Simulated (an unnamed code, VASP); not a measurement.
# Cross-check of EuS between VASP and the unnamed code, part 2 of 2

Aim: how closely do two programs agree when they are given the same cell, functional and k mesh? The cell is taken from a series of VASP runs on this material, whose earlier steps may have relaxed, scaled or displaced it; both programs get it as it stands.

VASP 6.6.1 and the unnamed code.

So far: The structure; VASP: relaxation of cell and atoms, PBE.

## (3) the unnamed code: relaxation of cell and atoms, PBE

Level of this step: the unnamed code beside VASP: Kohn-Sham DFT, plane waves, PBE (unnamed code).

The unnamed code runs on its default PAW (the set named soft_2) files.

The same cell, functional, mesh and smearing now go to the unnamed code, which takes its cutoff from its data sets.

Input file input.yaml:

```yaml
crystal:
  lattice:
    - [0.0, 2.9140673945, 2.9140673945]
    - [2.9140673945, 0.0, 2.9140673945]
    - [2.9140673945, 2.9140673945, 0.0]
  atoms:
    - { symbol: Eu, position: [0.0, 0.0, 0.0], spin: 7.0 }
    - { symbol: S, position: [0.5, 0.5, 0.5] }
hamiltonian:
  xc: pbe
  pseudopotentials: { kind: paw }
magnetization:
  spin_polarized: true
kpoints:
  mp_grid: { grid: [14, 14, 14] }
scf:
  occupations: { method: methfessel_paxton, width: 0.15 }
relax:
  f_tol: 0.01
  max_steps: 60
  cell: { stress_tol: 0.05 }
output:
  forces: true
  stress: true
  write_density: true
  write_potential: true
  elf: true
  volumetric_format: npy
```

Command:

```console
dft run input.yaml --threads 4 --pin off --max-ram 9216MiB --backend cpu --events-out ev --progress --plain --runs-dir out
```

Numbers of over 12 decimals in the logs are rounded to 6 here.

Log:

```text
Engine: dft, aarch64-unknown-linux-gnu
Pseudopotentials: kind: paw
Pseudopotential: Eu, paw, valence charge 17, recommended cutoff 420 eV (normal), Eu.paw
Pseudopotential: S, paw, valence charge 6, recommended cutoff 420 eV (normal), S.paw
Functional definition: PBE
  parameter kappa = 0.804
  parameter beta = 0.066725
  exchange = pbe_x(kappa = kappa, mu = beta*pi^2/3)
  correlation = pbe_c(beta = beta)
Crystal: 2 atoms, lattice volume = 49.491 Å³
Basis set: ecut = 420 eV, 941 PW (Γ), exchange–correlation on 60×60×60 points (8 copies of the dense FFT grid, shifted against one another)
Bands: 19, of which v1, the nominal top of the filled ones, is band 12 counted from 1 (11 counted from 0)
Symmetry: 48 space group operations
Space group: Fm-3m (ITA 225), of the structure as read, at distance tolerance 3.7e-5 Å
Magnetic group: BNS 225.116 (UNI 1618), of the structure as read, at distance tolerance 3.7e-5 Å
k-points: 104 of 2744
Non-local potential: Eu, projectors of the file, l = 0: 3, l = 1: 2, l = 2: 2, l = 3: 3
Non-local potential: S, projectors of the file, l = 0: 2, l = 1: 2, l = 2: 2
PAW form: soft (Blöchl's): semilocal exchange-correlation on the pseudo side does not see the compensation charge
PAW one-centre angular grid: Eu, 590 points (default); XC on 64 Gauss nodes
PAW one-centre angular grid: S, 110 points (default); XC on 64 Gauss nodes
Initial density: superposition of atomic densities (chi_scale 0.1, normalization cell)
Starting moments: Σ|m| = 7 μB on 1 of 2 sites
Initial wavefunctions: pseudopotential atomic-orbital guess
Functional: x = pbe(κ = 0.804, μ = 0.219515), c = pbe(β = 0.066725)
SCF iter   1: F=—  HF=-9672.180567 eV  |F-HF|=—  |Δ(HF+E_count)|=         —  Δρ=3.67e-2 (↑3.67e-2 ↓2.39e-2)  dr2=8.44e-1  dr2_m=3.06e-1  M=6.781 μB ∫|m|=6.876 μB  β_m=0.30  ethr=3.10e-3  ⟨swp⟩=5.1  Hψ=19294  notcnv=0
Mixer restart at iter 1: flushing history
preconditioner: auto → Kerker (q_TF=auto, 2.401 Å⁻¹)  [metal: Δε(μ)=0.008 eV  Ē_g=12.067 eV  σ=0.150 eV  W_gap=0.03  n_scr=14 (ndim 8)  ℏωp=24.2 eV  f_vac=0.000  D(μ)=4.01/eV (n_scr^D=58)]
spin=Collinear: Kerker preconditioning applied to the charge; magnetization (m = ρ↑ − ρ↓) channel mixes plain (no charge-response kernel on spin).
SCF iter   2: F=—  HF=-9672.345095 eV  |F-HF|=—  |Δ(HF+E_count)|=   1.65e-1  Δρ=2.50e-2 (↑2.50e-2 ↓1.71e-2)  dr2=4.36e-1  dr2_m=1.43e-1  M=6.789 μB ∫|m|=6.887 μB  β_m=0.56  ethr=3.10e-3  ⟨swp⟩=2.6  Hψ=7564  notcnv=0  defer=230
SCF iter   3: F=—  HF=-9672.697529 eV  |F-HF|=—  |Δ(HF+E_count)|=   3.52e-1  Δρ=1.47e-2 (↑1.47e-2 ↓4.44e-3)  dr2=1.14e-1  dr2_m=2.72e-2  M=6.856 μB ∫|m|=6.970 μB  β_m=0.64  ethr=1.90e-3  ⟨swp⟩=2.9  Hψ=7350  notcnv=0  defer=242
SCF iter   4: F=—  HF=-9672.856064 eV  |F-HF|=—  |Δ(HF+E_count)|=         —  Δρ=6.33e-3 (↑6.33e-3 ↓2.64e-3)  dr2=4.27e-2  dr2_m=2.89e-3  M=6.908 μB ∫|m|=7.030 μB  β_m=0.64  ethr=4.95e-4  ⟨swp⟩=2.4  Hψ=8635  notcnv=0  defer=241
Mixer restart at iter 4: flushing history
SCF iter   5: F=—  HF=-9672.894600 eV  |F-HF|=—  |Δ(HF+E_count)|=   3.85e-2  Δρ=4.39e-3 (↑4.39e-3 ↓1.81e-3)  dr2=2.42e-2  dr2_m=1.24e-3  M=6.925 μB ∫|m|=7.050 μB  β_m=0.61  ethr=1.86e-4  ⟨swp⟩=2.6  Hψ=6022  notcnv=0  defer=251
SCF iter   6: F=—  HF=-9672.918208 eV  |F-HF|=—  |Δ(HF+E_count)|=   2.36e-2  Δρ=8.69e-4 (↑8.69e-4 ↓8.28e-4)  dr2=2.33e-3  dr2_m=3.28e-6  M=6.949 μB ∫|m|=7.078 μB  β_m=0.91  ethr=1.05e-4  ⟨swp⟩=2.2  Hψ=8371  notcnv=0  defer=252
SCF iter   7: F=—  HF=-9672.919162 eV  |F-HF|=—  |Δ(HF+E_count)|=   9.53e-4  Δρ=8.14e-4 (↑8.14e-4 ↓3.06e-4)  dr2=6.49e-4  dr2_m=6.71e-5  M=6.953 μB ∫|m|=7.083 μB  β_m=0.83  ethr=1.01e-5  ⟨swp⟩=2.6  Hψ=6370  notcnv=0  defer=254
SCF iter   8: F=—  HF=-9672.919101 eV  |F-HF|=—  |Δ(HF+E_count)|=   6.02e-5  Δρ=5.67e-4 (↑5.67e-4 ↓1.73e-4)  dr2=1.96e-4  dr2_m=2.91e-5  M=6.954 μB ∫|m|=7.084 μB  β_m=0.76  ethr=2.82e-6  ⟨swp⟩=2.0  Hψ=7256  notcnv=0  defer=249
SCF iter   9: F=—  HF=-9672.906758 eV  |F-HF|=—  |Δ(HF+E_count)|=         —  Δρ=2.24e-3 (↑2.24e-3 ↓2.75e-4)  dr2=2.11e-3  dr2_m=5.97e-4  M=6.978 μB ∫|m|=7.115 μB  β_m=0.76  ethr=8.51e-7  ⟨swp⟩=2.0  Hψ=4975  notcnv=0  defer=249
Mixer restart at iter 9: flushing history
iteration 9: the input's own smearing fills from here on; a Gaussian of 0.15 eV has filled iterations ahead of it
SCF iter  10: F=—  HF=-9672.907985 eV  |F-HF|=—  |Δ(HF+E_count)|=   1.23e-3  S|Δr|=    0.00e0  Δρ=4.53e-3 (↑4.53e-3 ↓2.38e-4)  dr2=7.94e-3  dr2_m=2.35e-3  M=6.960 μB ∫|m|=7.095 μB  β_m=0.43  ethr=8.51e-7  ⟨swp⟩=2.7  Hψ=7531  notcnv=0  defer=243  recentre
SCF iter  11: F=—  HF=-9672.906764 eV  |F-HF|=—  |Δ(HF+E_count)|=   1.22e-3  S|Δr|=    0.00e0  Δρ=1.81e-3 (↑1.81e-3 ↓1.98e-4)  dr2=1.50e-3  dr2_m=3.74e-4  M=6.979 μB ∫|m|=7.116 μB  β_m=0.47  ethr=8.51e-7  ⟨swp⟩=2.1  Hψ=7829  notcnv=0  defer=245
SCF iter  12: F=—  HF=-9672.906611 eV  |F-HF|=—  |Δ(HF+E_count)|=   1.54e-4  S|Δr|=    0.00e0  Δρ=2.11e-4 (↑2.11e-4 ↓8.44e-5)  dr2=3.85e-5  dr2_m=5.18e-6  M=6.976 μB ∫|m|=7.114 μB  β_m=0.73  ethr=8.51e-7  ⟨swp⟩=2.0  Hψ=6084  notcnv=0  defer=240
SCF iter  13: F=—  HF=-9672.903534 eV  |F-HF|=—  |Δ(HF+E_count)|=   3.08e-3  S|Δr|=    0.00e0  Δρ=1.17e-4 (↑1.17e-4 ↓3.02e-5)  dr2=5.20e-6  dr2_m=1.58e-6  M=6.975 μB ∫|m|=7.115 μB  β_m=0.87  ethr=1.67e-7  ⟨swp⟩=2.3  Hψ=5816  notcnv=0  defer=236
SCF iter  14: F=—  HF=-9672.903534 eV  |F-HF|=—  |Δ(HF+E_count)|=   6.80e-7  S|Δr|=    0.00e0  Δρ=7.13e-6 (↑6.48e-6 ↓7.13e-6)  dr2=8.17e-8  dr2_m=5.90e-9  M=6.976 μB ∫|m|=7.116 μB  β_m=0.79  ethr=4.35e-10  ⟨swp⟩=7.9  Hψ=24348  notcnv=0
SCF iter  15: F=—  HF=-9672.903534 eV  |F-HF|=—  |Δ(HF+E_count)|=   8.22e-8  S|Δr|=    0.00e0  Δρ=1.74e-5 (↑1.74e-5 ↓3.63e-6)  dr2=1.60e-7  dr2_m=3.25e-8  M=6.976 μB ∫|m|=7.116 μB  β_m=0.89  ethr=3.55e-10  ⟨swp⟩=8.6  Hψ=20746  notcnv=0
SCF iter  16: F=-9672.903534 eV  HF=-9672.903534 eV  |F-HF|=5.33e-9  |Δ(HF+E_count)|=   8.87e-9  S|Δr|=    0.00e0  Δρ=6.42e-6 (↑6.42e-6 ↓1.87e-6)  dr2=2.28e-8  dr2_m=4.91e-9  M=6.976 μB ∫|m|=7.116 μB  ethr=3.55e-10  ⟨swp⟩=6.8  Hψ=21664  notcnv=0
SCF 1 converged in 16 iterations: F = -9672.903534 eV  dr2 = 2.28e-8
  greatest PAW one-centre occupation: 1.000 electrons in one spin orbital (limit 2), on the Eu atom at site 0 (counted from 0), in its partial waves of l = 0
relax step   1: F+E_penalty+E_count = -9672.90353446 eV  Δ(F+E_penalty+E_count) = +0.000e0 eV  max|allowed force component| = 2.399e-30 eV/Å  Δτ_max = 0.0000 Å  P = +0.485 GPa  Ω = 49.491 Å³  (16 SCF iters, dr2 threshold 1.00e-7 eV, accepted)
[...]
relax step   2: F+E_penalty+E_count = -9672.90386796 eV  Δ(F+E_penalty+E_count) = -3.335e-4 eV  max|allowed force component| = 7.100e-30 eV/Å  Δτ_max = 0.0000 Å  P = -0.199 GPa  Ω = 50.142 Å³  energy of the carried Pulay correction = -2.299e-4 eV  (7 SCF iters, dr2 threshold 2.00e-7 eV, accepted)
[...]
relax step   3: F+E_penalty+E_count = -9672.90405629 eV  Δ(F+E_penalty+E_count) = -1.883e-4 eV  max|allowed force component| = 4.930e-30 eV/Å  Δτ_max = 0.0000 Å  P = -0.002 GPa  Ω = 49.951 Å³  energy of the carried Pulay correction = -1.629e-4 eV  (5 SCF iters, dr2 threshold 9.91e-8 eV, accepted)
[...]
relax step   4: F+E_penalty+E_count = -9672.90422660 eV  Δ(F+E_penalty+E_count) = -1.703e-4 eV  max|allowed force component| = 7.100e-30 eV/Å  Δτ_max = 0.0000 Å  P = -0.003 GPa  Ω = 49.951 Å³  stress off target by 2.80e-3 GPa  SCF on the basis re-selected at this cell (its energy is not comparable with the rows above)  (7 SCF iters)
basis re-selected at this cell: Δ(F+E_penalty+E_count) = -1.703e-4 eV, ΔP = -0.000 GPa vs the last step (what re-selecting the basis moved, of the pressure what is left beyond the Pulay correction that the steps carried, after the strain that the cell walked since its last selection, with what the two solves' SCF thresholds leave and, on support functions, any second-order correction that the steps lacked; it is no m [...]
SCF converged after 7 iterations
Stability not checked: this state was not tested for a lower state beside it, because cold or Methfessel-Paxton smearing, or corrected tetrahedra, fill the levels in a way that the test cannot read (fill_not_monotonic; see scf.lower_state_search)
Magnetization: 6.9803 μB (14.9901 up, 8.0099 down)
Absolute magnetization: 7.1206 μB (∫|ρ↑−ρ↓|, with the PAW one-centre terms)
Spin contamination: 0.0138 ħ² per cell (⟨S²⟩ above its minimum at these occupations)
Per-site moments (μB) at R_I (Å): [(6.728961, 1.205762), (-0.062957, 1.205762)]
Free energy (F): -9672.904227 eV
Harris-Foulkes:  -9672.904227 eV  (|F-HF|=7.28e-12)
Internal energy: -9672.934756 eV  (E = F + TS)
E sigma→0 (E₀):  -9672.911859 eV
Entropy (-TS):   0.030529 eV (15.265 meV/atom)
Fermi energy:    10.953267 eV
--- Per-component energies (eV) ---
  E_band       = 8.127429
  E_kinetic    = 462.926083
  E_local      = -2087.455638  (includes V_loc(G=0)·N_el)
  E_nonlocal   = 497.003063
  E_hartree    = 826.868722
  E_xc         = -277.424212
  E_vxc        = -294.338451  (∫ρ·V_xc dr)
  E_paw        = -6985.953309  (= ΣΔE_a)
  E_vpaw       = -223.744961  (= ΣTr[D̂ρ^β])
  E_aug_tail   = 0.000002  (compensation charges beyond the density's cutoff)
  E_ewald      = -2108.899466
  E_smearing   = 0.030529  (= −TS)
  E_closure    = 0.000000  (closes the sum)
  Σ components = -9672.904227   (vs F -9672.904227, Δ=0.00e0)
--- Forces (eV/Å), atoms counted from 1 ---
  atom   1  Eu     0.00000000    -0.00000000    -0.00000000
  atom   2  S     -0.00000000     0.00000000    -0.00000000
  max |Σ_I F_I| component: 1.35e-29 eV/Å
--- Stress (GPa, compression-positive) ---
       -0.002803      -0.000000      -0.000000
       -0.000000      -0.002803      -0.000000
       -0.000000      -0.000000      -0.002803
  P = ⅓ Tr σ = -0.0028 GPa (-0.028 kbar)
--- Band table (eV; the first three rows and the last of 208) ---
  k-point 0 ↑: bands = [... 8 lower, 10.6064, 10.7781, 10.7781, 10.7781, 11.1469, 11.1469, 11.1469, 12.0746, ... 3 higher]
  k-point 1 ↑: bands = [... 8 lower, 10.6021, 10.7650, 10.7650, 10.7784, 11.0436, 11.0760, 11.0760, 12.1293, ... 3 higher]
  k-point 2 ↑: bands = [... 8 lower, 10.5907, 10.7339, 10.7339, 10.7791, 10.9110, 10.9519, 10.9519, 12.2427, ... 3 higher]
  k-point 103 ↓: bands = [... 8 lower, 12.7332, 13.8146, 15.2336, 15.2604, 15.2779, 15.2996, 15.4786, 15.6893, ... 3 higher]
--- Relaxed structure (3 steps of the walk, 3 accepted, 1 SCFs on fresh bases) ---
  F+E_penalty+E_count = -9672.90422660 eV   max|allowed force component| = 7.100e-30 eV/Å   (the final SCF, on the basis selected at the relaxed cell)
  cell:  # Å, volume = 49.9508 Å³
    - [0, 2.923059, 2.923059]
    - [2.923059, 0, 2.923059]
    - [2.923059, 2.923059, 0]
  atoms:
    - { symbol: Eu, position: [0, 0, 0] }
    - { symbol: S, position: [0.500000, 0.500000, 0.500000] }
```

Run time: 26 s. Hardware: 4 threads of Arm Neoverse N1, shared host; peak memory 0.49 GiB; 91 s of CPU time.

## (4) Comparison

Known differences besides the potentials themselves: both relaxations stop at a tolerance, which leaves soft axes loose, and VASP keeps its plane-wave basis; the cutoff is 420 eV in the unnamed code and 450 eV in VASP; VASP leaves aspherical gradient terms in its spheres out (LASPH is not set), the unnamed code keeps them; the unnamed code adds a Pulay correction to the stress that steers its cell, VASP none; site moments are counted in spheres of each program's own size. Total energies have different zeros and are not compared.

The two programs side by side:

```csv
quantity,unnamed code,VASP,difference
volume (Å³),49.95,49.45,+1.02 %
"edge a after relaxation, in the typed setting (Å)",4.134,4.120,+0.34 %
total moment (μB),6.98,6.97,+0.01
moment on Eu1 (μB),6.73,6.57,+0.16
moment on S2 (μB),-0.06,-0.08,+0.02
```

VASP's last cycles still show a density residual of 3e-03, so its state may not be settled. The walks stopped with 0.00 GPa left in the unnamed code and 0.01 GPa in VASP; each walk ends within a tolerance, so the volume difference is uncertain by about these residues over the bulk modulus, most in soft cells.

## (5) VASP: relaxation of cell and atoms, PBEsol, DFT+U

The relaxed volume is the usual yardstick between codes: its relative difference is about their pressure difference at one cell divided by the bulk modulus. The cell compared in this pair holds 50.72 Å³, against 49.49 Å³ for the pair before.

Input file INCAR:

```
SYSTEM = EuS
PREC = Accurate
ENCUT = 450
EDIFF = 1E-06
NELM = 150
ISMEAR = 1
SIGMA = 0.15
LREAL = .FALSE.
ALGO = Normal
GGA = PS
NBANDS = 18
ISPIN = 2
MAGMOM = 7 0
LDAU = .TRUE.
LDAUTYPE = 2
LDAUL = 3 -1
LDAUU = 6 0
LDAUJ = 0 0
LDAUPRINT = 1
LASPH = .TRUE.
LMAXMIX = 6
AMIX = 0.2
BMIX = 1E-04
AMIX_MAG = 0.8
BMIX_MAG = 1E-04
LORBIT = 11
LWAVE = .FALSE.
LCHARG = .FALSE.
KPAR = 4
IBRION = 2
NSW = 50
ISIF = 3
EDIFFG = -0.006
```

Input file POSCAR:

```
EuS
1.0
    0.0000000000      2.9380736066      2.9380736066
    2.9380736066      0.0000000000      2.9380736066
    2.9380736066      2.9380736066      0.0000000000
Eu S
1 1
Direct
    0.0000000000      0.0000000000      0.0000000000
    0.5000000000      0.5000000000      0.5000000000
```

Input file KPOINTS:

```
Automatic mesh
0
Gamma
14 14 14
0 0 0
```

PAW data sets: Eu and S (PBE family, release 64).

Command:

```console
mpirun -np 4 vasp_std
```

Log:

```text
[banner, memory and clock lines left out]
running    4 mpi-ranks, on    1 nodes
[...]
|                                                                             |
|               ----> ADVICE to this user running VASP <----                  |
|                                                                             |
|     You enforced a specific xc type in the INCAR file but a different       |
|     [... a line on the potential file left out ...]
|     I HOPE YOU KNOW WHAT YOU ARE DOING!                                     |
|                                                                             |

 LDA part: xc-table for (Slater+PW92), standard interpolation
 POSCAR, INCAR and KPOINTS ok, starting setup
[...]
entering main loop
       N       E                     dE             d eps       ncg     rms          rms(c)
DAV:   1     0.147545817487E+03    0.14755E+03   -0.83355E+03  9130   0.474E+03
DAV:   2     0.102790215928E+02   -0.13727E+03   -0.12180E+03  9776   0.336E+02
[...]
DAV:   7    -0.196853785314E+02   -0.10963E-05   -0.18772E-05 13728   0.310E-02    0.410E-02
DAV:   8    -0.196853787404E+02   -0.20903E-06   -0.48842E-07  6962   0.108E-02
   2 F= -.19685379E+02 E0= -.19685656E+02  d E =-.112358E-04  mag=     7.0000
 trial-energy change:   -0.000011  1 .order    0.000009   -0.000014    0.000032
 step:   0.3139(harm=  0.3139)  dis= 0.00000  next Energy=   -19.685370 (dE=-0.226E-05)
[...]
N       E                     dE             d eps       ncg     rms          rms(c)
DAV:   1    -0.196856093453E+02   -0.23081E-03   -0.21819E-03 10440   0.833E-01    0.627E-01
DAV:   2    -0.196854067123E+02    0.20263E-03   -0.61451E-04 11304   0.652E-01    0.217E-01
DAV:   3    -0.196853743010E+02    0.32411E-04   -0.14807E-04 11810   0.281E-01    0.158E-01
DAV:   4    -0.196853766113E+02   -0.23103E-05   -0.17766E-05 13366   0.380E-02    0.486E-02
DAV:   5    -0.196853738137E+02    0.27976E-05   -0.29974E-06  9574   0.253E-02    0.397E-02
DAV:   6    -0.196853725146E+02    0.12992E-05   -0.96065E-06 12066   0.289E-02    0.847E-02
DAV:   7    -0.196853726077E+02   -0.93169E-07   -0.13099E-06  7856   0.201E-02
   3 F= -.19685373E+02 E0= -.19685650E+02  d E =-.510313E-05  mag=     7.0000
[...]
reached required accuracy - stopping structural energy minimisation
```

From OUTCAR (step 5):

```text
  Total       -0.0115923     -0.0115923     -0.0115923      0.0000000      0.0000000     -0.0000000
  in kB       -0.3662699     -0.3662699     -0.3662699      0.0000000      0.0000000     -0.0000000
  external PRESSURE =      -0.3662699 kB  Pullay stress =       0.0000000 kB

 POSITION                                       TOTAL-FORCE (eV/Angst)
 -----------------------------------------------------------------------------------
      0.00000      0.00000      0.00000         0.000000      0.000000      0.000000
      2.93776      2.93776      2.93776        -0.000000      0.000000     -0.000000
 -----------------------------------------------------------------------------------
    total drift:                               -0.000000      0.000000      0.000000

  FREE ENERGIE OF THE ION-ELECTRON SYSTEM (eV)
  ---------------------------------------------------
  free  energy   TOTEN  =       -19.6853726077 eV

  energy  without entropy=      -19.6862054975  energy(sigma->0) =      -19.68565024

 magnetization (x)
# of ion       s       p       d       f       tot
--------------------------------------------------
    1       -0.013  -0.104   0.052   6.790   6.725
    2       -0.007  -0.061   0.000   0.000  -0.068
--------------------------------------------------
tot         -0.020  -0.166   0.052   6.790   6.656

[... 2 parts as in an earlier step ...]

[... 2 further parts left out ...]
[key lines of the parts left out:]
E-fermi :   3.4606
```

## (6) the unnamed code: relaxation of cell and atoms, PBEsol, DFT+U

The same cell, functional, mesh and smearing now go to the unnamed code, which takes its cutoff from its data sets.

The cell is taken from a series of VASP runs on this material, whose earlier steps may have relaxed, scaled or displaced it; both programs get it as it stands.

input.yaml, the sections that differ from step 3:

```yaml
crystal:
  lattice:
    - [0.0, 2.9380736066, 2.9380736066]
    - [2.9380736066, 0.0, 2.9380736066]
    - [2.9380736066, 2.9380736066, 0.0]
  atoms:
    - { symbol: Eu, position: [0.0, 0.0, 0.0], spin: 7.0 }
    - { symbol: S, position: [0.5, 0.5, 0.5] }
hamiltonian:
  xc: pbesol
  pseudopotentials: { kind: paw }
  hubbard: { sites: [{ species: Eu, l: f, u_eff: 6.0 }] }
# magnetization, kpoints, scf, relax, output: as in step 3
```

Command:

```console
dft run input.yaml --threads 4 --pin off --max-ram 9216MiB --backend cpu --events-out ev --progress --plain --runs-dir out
```

Log:

```text
Eu: projections on atomic orbitals take those of the free atom [Kr 4d10] 4f7 5s2 5p6 5d0 6s2, of charge +0.00 (hamiltonian.pseudopotentials.projection_atoms); the dataset's partial waves leave at most 1.0e-3 of an orbital's norm unspanned inside its sphere
[...]
--- Relaxed structure (4 steps of the walk, 2 accepted, 1 SCFs on fresh bases) ---
[...]
cell:  # Å, volume = 50.7040 Å³
    - [0, 2.937678, 2.937678]
    - [2.937678, 0, 2.937678]
    - [2.937678, 2.937678, 0]
  atoms:
    - { symbol: Eu, position: [0, 0, 0] }
    - { symbol: S, position: [0.500000, 0.500000, 0.500000] }
[key lines of the parts left out:]
SCF converged after 3 iterations
Magnetization: 7.0000 μB (15.0000 up, 8.0000 down)
Free energy (F): -9553.443590 eV
Fermi energy:    9.694777 eV
P = ⅓ Tr σ = -0.0412 GPa (-0.412 kbar)
```

Run time: 40 s. Hardware: 4 threads; peak memory 0.58 GiB.

## (7) Differences

What differs besides the data sets and the points named for the pairs above, as far as they apply: U acts on the PAW sphere in VASP and on atomic orbitals in the unnamed code, so only states and trends compare; the unnamed code makes its cores anew for this functional, VASP keeps those of its PBE data sets. Total energies have different zeros and are not compared.

The two programs side by side:

```csv
quantity,unnamed code,VASP,difference
volume (Å³),50.70,50.71,-0.01 %
"edge a after relaxation, in the typed setting (Å)",4.154,4.155,+0.00 %
total moment (μB),7.00,7.00,0.00
moment on Eu1 (μB),6.84,6.72,+0.12
moment on S2 (μB),-0.07,-0.07,0.00
```

VASP's last cycles still show a density residual of 8e-03, so its state may not be settled. The walks stopped with -0.04 GPa left in the unnamed code and -0.04 GPa in VASP; each walk ends within a tolerance, so the volume difference is uncertain by about these residues over the bulk modulus, most in soft cells.

## (8) Outcome

| Property | Result |
| --- | --- |
| difference in volume (relaxation of cell and atoms, PBE) | 1.0 % |
| difference in volume (relaxation of cell and atoms, PBEsol, DFT+U) | -0.0083 % |

**Reading.** The difference in volume is 1.0 % (relaxation of cell and atoms, PBE), within the 1.2 % picked in this series as the mark of a large difference, as far as the stopping tolerances let one tell. How closely two codes agree says nothing of how well the functional describes the real material.

[Lines on the potential files, build, host, timing and source positions are cut from VASP's logs without a mark.]

[Logs are printed without paths, hosts, clocks, repeated set-up lines and the standing remarks that a program may print on its own settings, such as how far it seeks lower states.]

[Hosts, paths, dates, database ids (printed as entryN), source tags and the programs' standing remarks are cut or masked in the printed files.]
